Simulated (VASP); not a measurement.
# Si (I4_1/amd) in VASP: further runs

The runs below take Si through single point, with PBE.

All numbers are computed with VASP 6.6.1; they aren't measurements. Logs are shortened: lines on timing, memory, paths and dates and some standing lists are left out, and cuts for length are marked.

### Step 1. The cell of the first run

The structure is tetragonal, space group I4_1/amd (No. 141). The conventional cell has a = 4.600 Å, b = 4.600 Å, c = 2.698 Å, α = 90.00°, β = 90.00°, γ = 90.00°. Within 3.2 Å of Si (site symmetry -4m2) lie 10 Si at 2.40 to 3.06 Å.

### Step 2. Single point, PBE (strain -0.030 along x and y, +0.015 along z)

Input file INCAR:

```
SYSTEM = Si
PREC = Accurate
ENCUT = 520
EDIFF = 1E-6
ISMEAR = 0
SIGMA = 0.15
LREAL = .FALSE.
LASPH = .TRUE.
NELM = 100
ALGO = Normal
ISIF = 2
LWAVE = .FALSE.
LCHARG = .FALSE.
GGA = PE
NBANDS = 11
```

Input file KPOINTS:

```
Automatic mesh
0
G
  20 20 20
  0 0 0
```

Input file POSCAR:

```
Si
1.0
   -2.3002311354      2.3002311354      1.3492043707
    2.3002311354     -2.3002311354      1.3492043707
    2.3002311354      2.3002311354     -1.3492043707
Si
2
Direct
    0.2500000000      0.7500000000      0.5000000000
    0.5000000000      0.5000000000      0.0000000000
```

Potentials or basis: VASP PAW PBE potentials, release 64 (Si).

Started as:

```bash
$ cat potpaw_PBE.64/Si/POTCAR > POTCAR
$ mpirun -np 1 vasp_std > vasp.out
```

OUTCAR:

```text
SYSTEM = Si
   PREC = Accurate
   ENCUT = 520
   EDIFF = 1E-6
   ISMEAR = 0
   LREAL = .FALSE.
   LASPH = .TRUE.
   NELM = 100
   ISIF = 2
   GGA = PE

 ion  position               nearest neighbor table
   1  0.250  0.750  0.500-   2 2.40   2 2.40   2 2.40   2 2.40   2 3.06   2 3.06   2 3.06   2 3.06

   2  0.500  0.500  0.000-   1 2.40   1 2.40   1 2.40   1 2.40   1 3.06   1 3.06   1 3.06   1 3.06

  LATTYP: Found a body centered tetragonal cell.
 ALAT       =     4.6004622708
 C/A-ratio  =     0.5865516512

  Lattice vectors:

 A1 = (  -2.3002311354,   2.3002311354,   1.3492043707)
 A2 = (   2.3002311354,  -2.3002311354,   1.3492043707)
 A3 = (   2.3002311354,   2.3002311354,  -1.3492043707)

Analysis of symmetry for initial positions (statically):
=====================================================================
 Subroutine PRICEL returns:
 Original cell was already a primitive cell.

 Routine SETGRP: Setting up the symmetry group for a
 body centered tetragonal supercell.

 Subroutine GETGRP returns: Found 16 space group operations
 (whereof  8 operations were pure point group operations)
 out of a pool of 16 trial point group operations.

The static configuration has the point symmetry D_2d.
 The point group associated with its full space group is D_4h.

Analysis of symmetry for dynamics (positions and initial velocities):
=====================================================================
 Subroutine PRICEL returns:
 Original cell was already a primitive cell.

 Routine SETGRP: Setting up the symmetry group for a
 body centered tetragonal supercell.

 Subroutine GETGRP returns: Found 16 space group operations
 (whereof  8 operations were pure point group operations)
 out of a pool of 16 trial point group operations.

The dynamic configuration has the point symmetry D_2d.
 The point group associated with its full space group is D_4h.

 Subroutine INISYM returns: Found 16 space group operations
 (whereof  8 operations are pure point group operations),
 and found     1 'primitive' translations

----------------------------------------------------------------------------------------

                                     Primitive cell

  volume of cell :      28.5549

  direct lattice vectors                    reciprocal lattice vectors
[... 93 lines left out ...]
   ISIF   =      2    stress and relaxation
   ISYM   =      2    0-nonsym 1-usesym 2-fastsym
   POTIM  = 0.5000    time-step for ionic-motion
   TEBEG  =    0.0;   TEEND  =   0.0 temperature during run
   PSTRESS=    0.0 pullay stress
   NELECT =       8.0000    total number of electrons
   NUPDOWN=      -1.0000    fix difference up-down
   EMIN   =  10.00;   EMAX   =-10.00  energy-range for DOS
   EFERMI =   0.00;   METHOD = LEGACY
   ISMEAR =     0;   SIGMA  =   0.15  broadening in eV -4-tet -1-fermi 0-gaus
   EFERMI_NEDOS =   21; number of points for ismear=-14 and -15
   IALGO  =     38    algorithm
   IMIX   =      4    mixing-type and parameters
     AMIX     =   0.40;   BMIX     =  1.00
     AMIX_MAG =   1.60;   BMIX_MAG =  1.00
  volume/ion in A,a.u.               =      14.28        96.35
  Fermi-wavevector in a.u.,A,eV,Ry     =   1.071218  2.024309 15.612799  1.147508
  Thomas-Fermi vector in A             =   2.206952
   LORBIT       =      0    0 simple, 1 ext, 2 COOP (PROOUT), +10 PAW based schemes
   GGA     = PE    functional components
   LHFCALC =     F    Hartree Fock is set to
   AEXX    =    0.0000 exact exchange contribution
   IVDW    =     0    specifies the selected vdW correction
   LEPSILON=     F    determine dielectric tensor
   LRPA    =     F    only Hartree local field effects (RPA)
 non-spin polarized calculation
 Gauss-broadening in eV      SIGMA  =   0.15
  energy-cutoff  :      520.00
  volume of cell :       28.55
 maximum number of plane-waves:       787
 NGX is ok and might be reduce to    28
   NGX = 13   NGY = 13   NGZ = 13

 number of electron       8.0000000 magnetization

 Free energy of the ion-electron system (eV)
  ---------------------------------------------------
  ext. energy  EPLUGINS =         0.00000000
  ---------------------------------------------------
  free energy    TOTEN  =       -10.17630959 eV

  energy without entropy =      -10.16958812  energy(sigma->0) =      -10.17294885

 E-fermi :  10.0123     XC(G=0): -11.1661

 val. band max:       10.0053830734   @ k =   0.2500  -0.0000   0.0000
 cond. band min:      10.0178811499   @ k =  -0.2000  -0.2500   0.0500
 fundamental gap:      0.0124980765
 Fermi energy:        10.0122807207

 k-point     1 :       0.0000    0.0000    0.0000
  band No.  band energies     occupation
      1      -4.3244      2.00000
      2       7.7207      2.00000
      3       7.7207      2.00000
      4       9.1255      2.00000
      5      11.5182      0.00000
      6      17.2816      0.00000
      7      18.6451      0.00000
      8      19.6647      0.00000
      9      19.6647      0.00000
     10      20.4669      0.00000
     11      21.0882      0.00000
[... 309 lines left out ...]
 k-point    24 :      -0.3500    0.0500    0.0000
  band No.  band energies     occupation
      1      -1.7188      2.00000
      2       5.8734      2.00000
      3       7.2137      2.00000
      4       8.1409      2.00000
      5      11.4854      0.00000
      6      13.4225      0.00000
      7      15.0819      0.00000
      8      15.5777      0.00000
      9      17.3854      0.00000
     10      17.9147      0.00000
     11      23.0911      0.00000

 [... further k-points ...]

------------------------ aborting loop because EDIFF is reached ----------------------------------------

  FORCE on cell =-STRESS in cart. coord.  units (eV):
  Direction    XX          YY          ZZ          XY          YZ          ZX
  --------------------------------------------------------------------------------------
  -------------------------------------------------------------------------------------
  Total        2.3879431      2.3879431      0.8616007      0.0000000      0.0000000      0.0000000
  in kB      133.9842898    133.9842898     48.3432629      0.0000000      0.0000000      0.0000000
  external PRESSURE =     105.4372808 kB  Pullay stress =       0.0000000 kB

 VOLUME and BASIS-vectors are now :
 -----------------------------------------------------------------------------
  energy-cutoff  :      520.00
  volume of cell :       28.55
      direct lattice vectors                 reciprocal lattice vectors
    -2.300231135  2.300231135  1.349204371     0.000000000  0.217369460  0.370588779
     2.300231135 -2.300231135  1.349204371     0.217369460  0.000000000  0.370588779
     2.300231135  2.300231135 -1.349204371     0.217369460  0.217369460  0.000000000

 POSITION                                       TOTAL-FORCE (eV/Angst)
 -----------------------------------------------------------------------------------
      2.30023      0.00000      0.67460         0.000000     -0.000000      0.000000
      0.00000      0.00000      1.34920        -0.000000      0.000000     -0.000000
 -----------------------------------------------------------------------------------
    total drift:                                0.000000      0.000000      0.000000

  FREE ENERGIE OF THE ION-ELECTRON SYSTEM (eV)
  ---------------------------------------------------
  free  energy   TOTEN  =       -10.1763095940 eV

  energy  without entropy=      -10.1695881157  energy(sigma->0) =      -10.17294885
```

It took 61 s on 1 thread of Intel Xeon 6975P-C (Granite Rapids), shared host; peak memory 0.27 GiB.

What came out:

| Item | Value |
| --- | --- |
| Free energy | -10.1763 eV |
| Pressure | 10.5 GPa |
| Band gap on the k mesh | zero (band 4 reaches 12.99 eV, above the bottom of band 5 at 5.57 eV) |

Levels at points of the mesh, in eV from the Fermi level:
| k point | band 2 | band 3 | band 4 | band 5 | band 6 | band 7 |
| --- | --- | --- | --- | --- | --- | --- |
| (0.00, 0.00, 0.00) | -2.29 | -2.29 | -0.89 | 1.51 | 7.27 | 8.63 |
| (0.50, 0.00, 0.00) | -7.34 | -2.18 | -2.05 | -1.41 | 0.81 | 4.94 |
| (0.50, 0.50, 0.00) | -10.96 | 0.66 | 0.66 | 3.39 | 3.39 | 7.52 |
| (0.50, 0.50, 0.50) | -8.14 | -7.11 | -7.11 | 4.61 | 4.61 | 14.31 |

Caveat: the cell differs from its parent crystal (strain -0.030 along x and y, +0.015 along z).

### Step 3. Single point, PBE (strain -0.015 along x and y, -0.015 along z)

Input file INCAR:

```
ALGO = Normal
EDIFF = 1E-6
ENCUT = 520
GGA = PE
ISIF = 2
ISMEAR = 0
LASPH = True
LCHARG = False
LREAL = False
LWAVE = False
NBANDS = 11
NELM = 80
PREC = Accurate
SIGMA = 0.15
```

Input file KPOINTS:

```
k-points
0
Gamma
  20 20 20
```

Input file POSCAR:

```
Si
1.0
   -2.3358017199      2.3358017199      1.3093264091
    2.3358017199     -2.3358017199      1.3093264091
    2.3358017199      2.3358017199     -1.3093264091
Si
2
Direct
    0.2500000000      0.7500000000      0.5000000000
    0.5000000000      0.5000000000      0.0000000000
```

Potentials or basis: VASP PAW PBE potentials, release 64 (Si).

Started as:

```bash
$ cat potpaw_PBE.64/Si/POTCAR > POTCAR
$ mpirun -np 1 vasp_std > vasp.out
```

OUTCAR:

```text
EDIFF = 1E-6
   ENCUT = 520
   GGA = PE
   ISIF = 2
   ISMEAR = 0
   LASPH = True
   LREAL = False
   NELM = 80
   PREC = Accurate

 ion  position               nearest neighbor table
   1  0.250  0.750  0.500-   2 2.43   2 2.43   2 2.43   2 2.43   2 3.05   2 3.05   2 3.05   2 3.05

   2  0.500  0.500  0.000-   1 2.43   1 2.43   1 2.43   1 2.43   1 3.05   1 3.05   1 3.05   1 3.05

  LATTYP: Found a body centered tetragonal cell.
 ALAT       =     4.6716034398
 C/A-ratio  =     0.5605468983

  Lattice vectors:

 A1 = (  -2.3358017199,   2.3358017199,   1.3093264091)
 A2 = (   2.3358017199,  -2.3358017199,   1.3093264091)
 A3 = (   2.3358017199,   2.3358017199,  -1.3093264091)

Analysis of symmetry for initial positions (statically):
=====================================================================
 Subroutine PRICEL returns:
 Original cell was already a primitive cell.

 Routine SETGRP: Setting up the symmetry group for a
 body centered tetragonal supercell.

 Subroutine GETGRP returns: Found 16 space group operations
 (whereof  8 operations were pure point group operations)
 out of a pool of 16 trial point group operations.

The static configuration has the point symmetry D_2d.
[... 168 lines left out ...]
 Fermi energy:        10.0048769453

 k-point     1 :       0.0000    0.0000    0.0000
  band No.  band energies     occupation
      1      -4.3246      2.00000
      2       7.4508      2.00000
      3       7.4508      2.00000
      4       8.4174      2.00000
      5      11.3478      0.00000
      6      17.6787      0.00000
      7      19.5328      0.00000
      8      19.5328      0.00000
      9      19.5646      0.00000
     10      20.3629      0.00000
     11      21.0764      0.00000
[... 309 lines left out ...]
 k-point    24 :      -0.3500    0.0500   -0.0000
  band No.  band energies     occupation
      1      -1.6274      2.00000
      2       5.7473      2.00000
      3       7.2146      2.00000
      4       8.4109      2.00000
      5      11.6587      0.00000
      6      13.7394      0.00000
      7      14.6657      0.00000
      8      15.3677      0.00000
      9      17.2967      0.00000
     10      17.7699      0.00000
     11      22.4502      0.00000

 [... further k-points ...]
[... 5 lines left out ...]
  --------------------------------------------------------------------------------------
  -------------------------------------------------------------------------------------
  Total        1.8511221      1.8511221      1.2697399      0.0000000      0.0000000      0.0000000
  in kB      103.7924521    103.7924521     71.1943437      0.0000000      0.0000000      0.0000000
  external PRESSURE =      92.9264160 kB  Pullay stress =       0.0000000 kB

 VOLUME and BASIS-vectors are now :
 -----------------------------------------------------------------------------
  energy-cutoff  :      520.00
  volume of cell :       28.57
      direct lattice vectors                 reciprocal lattice vectors
    -2.335801720  2.335801720  1.309326409     0.000000000  0.214059265  0.381875747
     2.335801720 -2.335801720  1.309326409     0.214059265  0.000000000  0.381875747
     2.335801720  2.335801720 -1.309326409     0.214059265  0.214059265  0.000000000

 POSITION                                       TOTAL-FORCE (eV/Angst)
 -----------------------------------------------------------------------------------
      2.33580      0.00000      0.65466         0.000000     -0.000000     -0.000000
      0.00000      0.00000      1.30933        -0.000000      0.000000      0.000000
 -----------------------------------------------------------------------------------
    total drift:                                0.000000      0.000000      0.000000

  FREE ENERGIE OF THE ION-ELECTRON SYSTEM (eV)
  ---------------------------------------------------
  free  energy   TOTEN  =       -10.2109064757 eV

  energy  without entropy=      -10.2031251544  energy(sigma->0) =      -10.20701582
```

OSZICAR:

```text
N       E                     dE             d eps       ncg     rms          rms(c)
DAV:   1     0.505688908316E+01    0.50569E+01   -0.34531E+03 14134   0.614E+02
DAV:   2    -0.983492622495E+01   -0.14892E+02   -0.14365E+02 18117   0.835E+01
DAV:   3    -0.102297197463E+02   -0.39479E+00   -0.39256E+00 18283   0.112E+01
DAV:   4    -0.102312545343E+02   -0.15348E-02   -0.15345E-02 16910   0.870E-01
DAV:   5    -0.102312609983E+02   -0.64639E-05   -0.64640E-05 17870   0.515E-02    0.457E+00
DAV:   6    -0.102187791322E+02    0.12482E-01   -0.40852E-03 16358   0.331E-01    0.267E+00
DAV:   7    -0.102109309399E+02    0.78482E-02   -0.94635E-03 15893   0.541E-01    0.218E-01
DAV:   8    -0.102109212344E+02    0.97054E-05   -0.72674E-04 16747   0.154E-01    0.685E-02
DAV:   9    -0.102109068186E+02    0.14416E-04   -0.32458E-05 17462   0.316E-02    0.335E-02
DAV:  10    -0.102109064757E+02    0.34293E-06   -0.23613E-06 16330   0.101E-02
   1 F= -.10210906E+02 E0= -.10207016E+02  d E =-.778132E-02
```

Run time: 61 s. Hardware: 1 thread of Intel Xeon 6975P-C (Granite Rapids), shared host; peak memory 0.27 GiB.

What came out:

| Item | Value |
| --- | --- |
| Free energy | -10.2109 eV |
| Pressure | 9.3 GPa |
| Band gap on the k mesh | zero (band 4 reaches 12.62 eV, above the bottom of band 5 at 5.55 eV) |

Stress tensor (GPa, compression positive):
```
10.38  0.00  0.00
 0.00 10.38  0.00
 0.00  0.00  7.12
```

Caveat: the cell differs from its parent crystal (strain -0.015 along x and y, -0.015 along z).

### Step 4. Single point, PBE (strain -0.030 along x and y, +0.030 along z)

Input file INCAR:

```
SYSTEM = Si
ALGO = Normal
EDIFF = 1E-7
ENCUT = 520
GGA = PE
ISIF = 2
ISMEAR = 0
LASPH = .TRUE.
LCHARG = .FALSE.
LREAL = .FALSE.
LWAVE = .FALSE.
NBANDS = 11
NELM = 60
PREC = Accurate
SIGMA = 0.15
```

Input file KPOINTS:

```
k-points
0
G
  20 20 20
  0 0 0
```

Input file POSCAR:

```
Si
1.0
   -2.3002311354      2.3002311354      1.3691433516
    2.3002311354     -2.3002311354      1.3691433516
    2.3002311354      2.3002311354     -1.3691433516
Si
2
Direct
    0.2500000000      0.7500000000      0.5000000000
    0.5000000000      0.5000000000      0.0000000000
```

Started as:

```bash
$ cat potpaw_PBE.64/Si/POTCAR > POTCAR
$ mpirun -np 1 vasp_std > vasp.out
```

Wall time 72 s (1 thread of Intel Xeon 6975P-C (Granite Rapids), shared host); peak memory 0.27 GiB.

It converged, with:

```
Free energy            : -10.1863 eV
Pressure               : 8.8 GPa
Band gap on the k mesh : zero (band 4 reaches 12.86 eV, above the bottom of band 5 at 5.45 eV)
```

Stress tensor (GPa, compression positive):
```
11.88  0.00  0.00
 0.00 11.88  0.00
 0.00  0.00  2.76
```

Levels at points of the mesh, in eV from the Fermi level:
```
           k point  band 2  band 3  band 4  band 5  band 6  band 7
(0.00, 0.00, 0.00)   -2.17   -2.17   -0.71    1.64    7.04    8.24
(0.50, 0.00, 0.00)   -7.29   -2.21   -1.96   -1.42    0.86    4.93
(0.50, 0.50, 0.00)  -10.82    0.75    0.75    3.54    3.54    7.17
(0.50, 0.50, 0.50)   -7.99   -6.98   -6.98    4.26    4.26   14.15
```

Caveat: the cell differs from its parent crystal (strain -0.030 along x and y, +0.030 along z).

### Step 5. The runs side by side

```tsv
cell	gap on the mesh (eV)	pressure (GPa)
a = 3.522 Å, angles 98.4, 98.4, 134.9°, 2 atoms	none	10.5
a = 3.553 Å, angles 97.8, 97.8, 136.8°, 2 atoms	none	9.3
a = 3.529 Å, angles 98.7, 98.7, 134.3°, 2 atoms	none	8.8
```

Alike in all rows: task single point; level PBE; potentials or basis VASP PAW PBE potentials, release 64 (Si); no spin polarisation; k mesh 20 × 20 × 20; cutoff (eV) 520; smearing gaussian 0.15 eV.

Absolute energies hang on the potentials; compare differences alone.
